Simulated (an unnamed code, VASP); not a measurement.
# One calculation of Sn4Au3 (a cell with a defect), two programs

```
Sn Au
1.0
     4.29794    0.00000    0.00000
    -4.29794    7.44426    0.00000
     0.00000    0.00000    5.62798
Sn Au
4 3
Direct
  0.35544 0.35544 0.27831
  0.67220 0.17220 0.76331
  0.32780 0.82780 0.23669
  0.64456 0.64456 0.72169
  0.00000 0.00000 0.00000
  0.00000 0.00000 0.50000
  0.00000 0.50000 0.00000
```

Alike in both runs: functional PBEsol; k mesh 4 × 4 × 3; occupations gaussian, width 0.05 eV; no spin polarisation.

The unnamed code relaxed the structure, and its values are those at the end. VASP's run is a single point on that final structure, the one shown.

|  | VASP | unnamed code |
| --- | --- | --- |
| version | VASP 6.6.1 | unnamed code |
| potentials or method | VASP PAW PBE potentials, release 64 (Sn_d, Au) | scalar-relativistic, plane waves, PAW |
| plane-wave cutoff (eV) | 520 | 420 |
| valence electrons in the cell | 89 | 113 |

The unnamed code gave:

- gap on the k mesh at the Fermi level (eV): none
- pressure (GPa): -4.9
- rms of the force components (eV/Å): 0.009

Which values does VASP return?

gap on the k mesh at the Fermi level (eV): none; pressure (GPa): -5.0; rms of the force components (eV/Å): 0.010.

A gap of «none» marks a metal or a gap that the smearing closes. The functional is the same, so the differences come from potentials, cutoffs and numerics. The two sets of potentials don't hold the same shells in valence. The unnamed code warned: «stress_scf_threshold_loose».

Caveats: the k mesh is coarse (spacing up to 0.42 Å⁻¹), so the values aren't converged; the PAW data sets were made with another functional, which shifts forces and pressure a little (VASP). The runs have no spin-orbit coupling, so splittings on Au are missing.

How long it took:

|  | unnamed code | VASP |
| --- | --- | --- |
| wall time | 16 s | not given |
| run on | 8 threads | 1 core |
| processor | not recorded | Intel Xeon Platinum 8259CL (Skylake/Cascade Lake) |
| launch command | `dft run input.yaml --threads 8 --pin off --max-ram 12288MiB --backend cpu --events-out ev --progress --plain --runs-dir out` | `mpirun -np 1 vasp_std > vasp.out` |

Each run was timed once on a shared host, so it is rough. The unnamed code's time covers its whole relaxation, of 4 steps. The unnamed code was a development build. These times show the scale of the cost.
